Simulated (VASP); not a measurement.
# Si (P6/mmm) in VASP: a series of runs, part 2 of 2

VASP 6.6.1.

### Step 3. Single point, PBEsol

This run uses another cell than the first one, of 11.88 Å³/atom, 0.961 times its volume.

INCAR reads:

```
PREC = Accurate
ENCUT = 520
EDIFF = 1E-6
ISMEAR = 1
SIGMA = 0.1
LREAL = False
LASPH = True
NELM = 80
ALGO = Normal
ISIF = 2
LWAVE = False
LCHARG = False
GGA = PS
NBANDS = 8
```

KPOINTS reads:

```
Automatic mesh
0
Gamma
  12 12 11
```

POSCAR reads:

```
Si
1.0
    2.4274569940      0.0000000000      0.0000000000
   -1.2137284970      2.1022394234      0.0000000000
    0.0000000000      0.0000000000      2.3280506750
Si
1
Direct
    0.0000000000      0.0000000000      0.0000000000
```

Potentials or basis: VASP PAW PBE potentials, release 64 (Si).

The run is started by

```sh
$ cat potpaw_PBE.64/Si/POTCAR > POTCAR
$ mpirun -np 1 vasp_std > vasp.out
```

OUTCAR:

```text
PREC = Accurate
   ENCUT = 520
   EDIFF = 1E-6
   ISMEAR = 1
   LREAL = False
   LASPH = True
   NELM = 80
   ISIF = 2
   GGA = PS

 ion  position               nearest neighbor table
   1  0.000  0.000  0.000-

  LATTYP: Found a hexagonal cell.
 ALAT       =     2.4274569940
 C/A-ratio  =     0.9590491946

  Lattice vectors:

 A1 = (   2.4274569940,   0.0000000000,   0.0000000000)
 A2 = (  -1.2137284970,   2.1022394234,   0.0000000000)
 A3 = (   0.0000000000,   0.0000000000,   2.3280506750)

Analysis of symmetry for initial positions (statically):
=====================================================================
 Subroutine PRICEL returns:
 Original cell was already a primitive cell.

 Routine SETGRP: Setting up the symmetry group for a
 hexagonal supercell.

 Subroutine GETGRP returns: Found 24 space group operations
 (whereof 24 operations were pure point group operations)
 out of a pool of 24 trial point group operations.

The static configuration has the point symmetry D_6h.

Analysis of symmetry for dynamics (positions and initial velocities):
=====================================================================
 Subroutine PRICEL returns:
 Original cell was already a primitive cell.

 Routine SETGRP: Setting up the symmetry group for a
 hexagonal supercell.

 Subroutine GETGRP returns: Found 24 space group operations
 (whereof 24 operations were pure point group operations)
 out of a pool of 24 trial point group operations.

The dynamic configuration has the point symmetry D_6h.

 Subroutine INISYM returns: Found 24 space group operations
 (whereof 24 operations are pure point group operations),
 and found     1 'primitive' translations

----------------------------------------------------------------------------------------

                                     Primitive cell

  volume of cell :      11.8803

  direct lattice vectors                    reciprocal lattice vectors
     2.427456994  0.000000000  0.000000000     0.411953745  0.237841606  0.000000000
    -1.213728497  2.102239423  0.000000000     0.000000000  0.475683211  0.000000000
     0.000000000  0.000000000  2.328050675     0.000000000  0.000000000  0.429543914

  length of vectors
     2.427456994  2.427456994  2.328050675     0.475683211  0.475683211  0.429543914

  position of ions in fractional coordinates (direct lattice)
     0.000000000  0.000000000  0.000000000

  ion indices of the primitive-cell ions
   primitive index   ion index
                 1           1

----------------------------------------------------------------------------------------

 KPOINTS: Automatic mesh

Automatic generation of k-mesh.
 Grid dimensions read from file:
 generate k-points for:   12   12   11

 Generating k-lattice:

  Cartesian coordinates                     Fractional coordinates (reciprocal lattice)
     0.034329479  0.019820134  0.000000000     0.083333333  0.000000000  0.000000000
     0.000000000  0.039640268  0.000000000     0.000000000  0.083333333  0.000000000
     0.000000000  0.000000000  0.039049447     0.000000000  0.000000000  0.090909091

  Length of vectors
     0.039640268  0.039640268  0.039049447

  Shift w.r.t. Gamma in fractional coordinates (k-lattice)
     0.000000000  0.000000000  0.000000000

 Subroutine IBZKPT returns following result:
 ===========================================

 Found    114 irreducible k-points:

 Following reciprocal coordinates:
            Coordinates               Weight
  0.000000  0.000000  0.000000      1.000000
  0.083333  0.000000  0.000000      6.000000
  0.166667  0.000000  0.000000      6.000000
  0.250000  0.000000  0.000000      6.000000
  0.333333  0.000000  0.000000      6.000000
  0.416667  0.000000  0.000000      6.000000
[... 16 lines left out ...]
  0.250000  0.000000  0.090909     12.000000
  0.333333  0.000000  0.090909     12.000000
 [... further k-points ...]
   k-points           NKPTS =    114   k-points in BZ     NKDIM =    114   number of bands    NBANDS=      8
   number of dos      NEDOS =    301   number of ions     NIONS =      1
   total plane-waves  NPLWV =   5832
   dimension x,y,z NGX =    18 NGY =   18 NGZ =   18
   dimension x,y,z NGXF=    36 NGYF=   36 NGZF=   36
   ions per type =               1
   NGX,Y,Z   is equivalent  to a cutoff of  12.33, 12.33, 12.85 a.u.
   NGXF,Y,Z  is equivalent  to a cutoff of  24.65, 24.65, 25.71 a.u.
 SYSTEM =  unknown system
   PREC   = accura    normal or accurate (medium, high low for compatibility)
   ISTART =      0    job   : 0-new  1-cont  2-samecut
   ICHARG =      2    charge: 1-file 2-atom 10-const
   ISPIN  =      1    spin polarized calculation?
   LNONCOLLINEAR =      F non collinear calculations
   LSORBIT =      F    spin-orbit coupling
   LASPH  =      T    aspherical Exc in radial PAW
   ENCUT  =  520.0 eV  38.22 Ry    6.18 a.u.   4.51  4.51  4.33*2*pi/ulx,y,z
   NELM   =     80;   NELMIN=  2; NELMDL= -5     # of ELM steps
   EDIFF  = 0.1E-05   stopping-criterion for ELM
   LREAL  =      F    real-space projection
   EDIFFG = 0.1E-04   stopping-criterion for IOM
   NSW    =      0    number of steps for IOM
   IBRION =     -1    ionic relax: 0-MD 1-quasi-New 2-CG
   NFREE  =      0    steps in history (QN), initial steepest desc. (CG)
   ISIF   =      2    stress and relaxation
   ISYM   =      2    0-nonsym 1-usesym 2-fastsym
   POTIM  = 0.5000    time-step for ionic-motion
   TEBEG  =    0.0;   TEEND  =   0.0 temperature during run
   PSTRESS=    0.0 pullay stress
   NELECT =       4.0000    total number of electrons
   NUPDOWN=      -1.0000    fix difference up-down
   EMIN   =  10.00;   EMAX   =-10.00  energy-range for DOS
   EFERMI =   0.00;   METHOD = LEGACY
   ISMEAR =     1;   SIGMA  =   0.10  broadening in eV -4-tet -1-fermi 0-gaus
   EFERMI_NEDOS =   21; number of points for ismear=-14 and -15
   IALGO  =     38    algorithm
   IMIX   =      4    mixing-type and parameters
     AMIX     =   0.40;   BMIX     =  1.00
     AMIX_MAG =   1.60;   BMIX_MAG =  1.00
  volume/ion in A,a.u.               =      11.88        80.17
  Fermi-wavevector in a.u.,A,eV,Ry     =   1.138901  2.152211 17.648067  1.297096
  Thomas-Fermi vector in A             =   2.275605
   LORBIT       =      0    0 simple, 1 ext, 2 COOP (PROOUT), +10 PAW based schemes
   GGA     = PS    functional components
   LHFCALC =     F    Hartree Fock is set to
   AEXX    =    0.0000 exact exchange contribution
   IVDW    =     0    specifies the selected vdW correction
   LEPSILON=     F    determine dielectric tensor
   LRPA    =     F    only Hartree local field effects (RPA)
 non-spin polarized calculation
 Methfessel and Paxton  Order N= 1 SIGMA  =   0.10
  energy-cutoff  :      520.00
  volume of cell :       11.88
 maximum number of plane-waves:       332
   NGX =  9   NGY =  9   NGZ =  9

 number of electron       4.0000000 magnetization

 Free energy of the ion-electron system (eV)
  ---------------------------------------------------
  ext. energy  EPLUGINS =         0.00000000
  ---------------------------------------------------
  free energy    TOTEN  =        -5.26037502 eV

  energy without entropy =       -5.26059167  energy(sigma->0) =       -5.26044723

 E-fermi :  12.6827     XC(G=0): -11.9979

 val. band max:       12.4955449344   @ k =   0.3333   0.2500   0.4545
 cond. band min:      12.7328286874   @ k =   0.4167   0.1667   0.0000
 fundamental gap:      0.2372837531
 Fermi energy:        12.6827089772

 k-point     1 :       0.0000    0.0000    0.0000
  band No.  band energies     occupation
      1      -3.5598      2.00000
      2      20.0434      0.00000
      3      21.5093      0.00000
      4      25.9227      0.00000
      5      25.9227      0.00000
      6      25.9940      0.00000
      7      25.9940      0.00000
      8      31.8896      0.00000

 k-point     2 :       0.0833    0.0000    0.0000
  band No.  band energies     occupation
      1      -3.3318      2.00000
      2      19.6550      0.00000
      3      21.6976      0.00000
      4      23.0059      0.00000
      5      23.8646      0.00000
      6      26.9911      0.00000
      7      28.4370      0.00000
      8      34.1938      0.00000
[... 221 lines left out ...]
 k-point    23 :       0.2500    0.0000    0.0909
  band No.  band energies     occupation
      1      -1.3032      2.00000
      2      13.9928     -0.00000
      3      18.8384      0.00000
      4      21.0135      0.00000
      5      23.2744      0.00000
      6      29.5361      0.00000
      7      34.2050      0.00000
      8      34.5873      0.00000

 k-point    24 :       0.3333    0.0000    0.0909
  band No.  band energies     occupation
      1       0.2648      2.00000
      2      10.6105      2.00000
      3      19.1898      0.00000
      4      20.0723      0.00000
      5      23.3008      0.00000
      6      30.8612      0.00000
      7      31.4690      0.00000
      8      37.5431      0.00000

 [... further k-points ...]
[... 5 lines left out ...]
  --------------------------------------------------------------------------------------
  -------------------------------------------------------------------------------------
  Total        2.9719633      2.9719633      3.0275987      0.0000000      0.0000000      0.0000000
  in kB      400.8001518    400.8001518    408.3031657      0.0000000      0.0000000      0.0000000
  external PRESSURE =     403.3011564 kB  Pullay stress =       0.0000000 kB

 VOLUME and BASIS-vectors are now :
 -----------------------------------------------------------------------------
  energy-cutoff  :      520.00
  volume of cell :       11.88
      direct lattice vectors                 reciprocal lattice vectors
     2.427456994  0.000000000  0.000000000     0.411953745  0.237841606  0.000000000
    -1.213728497  2.102239423  0.000000000     0.000000000  0.475683211  0.000000000
     0.000000000  0.000000000  2.328050675     0.000000000  0.000000000  0.429543914

 POSITION                                       TOTAL-FORCE (eV/Angst)
 -----------------------------------------------------------------------------------
      0.00000      0.00000      0.00000        -0.000000      0.000000      0.000000
 -----------------------------------------------------------------------------------
    total drift:                               -0.000000     -0.000000      0.000000

  FREE ENERGIE OF THE ION-ELECTRON SYSTEM (eV)
  ---------------------------------------------------
  free  energy   TOTEN  =        -5.2603750172 eV

  energy  without entropy=       -5.2605916678  energy(sigma->0) =       -5.26044723
```

Run time: 4.1 s. Hardware: 1 thread of Intel Xeon Platinum 8488C (Sapphire Rapids), shared host; peak memory 0.11 GiB.

What came out:

```yaml
Free_energy: -5.2604 eV
Pressure: 40.3 GPa
Band_gap_on_the_k_mesh: none (metal or under the smearing width)
```

Caveat: the pressure on the cell as given is tens of GPa; the PAW data sets were made with another functional, which shifts forces and pressure a little.
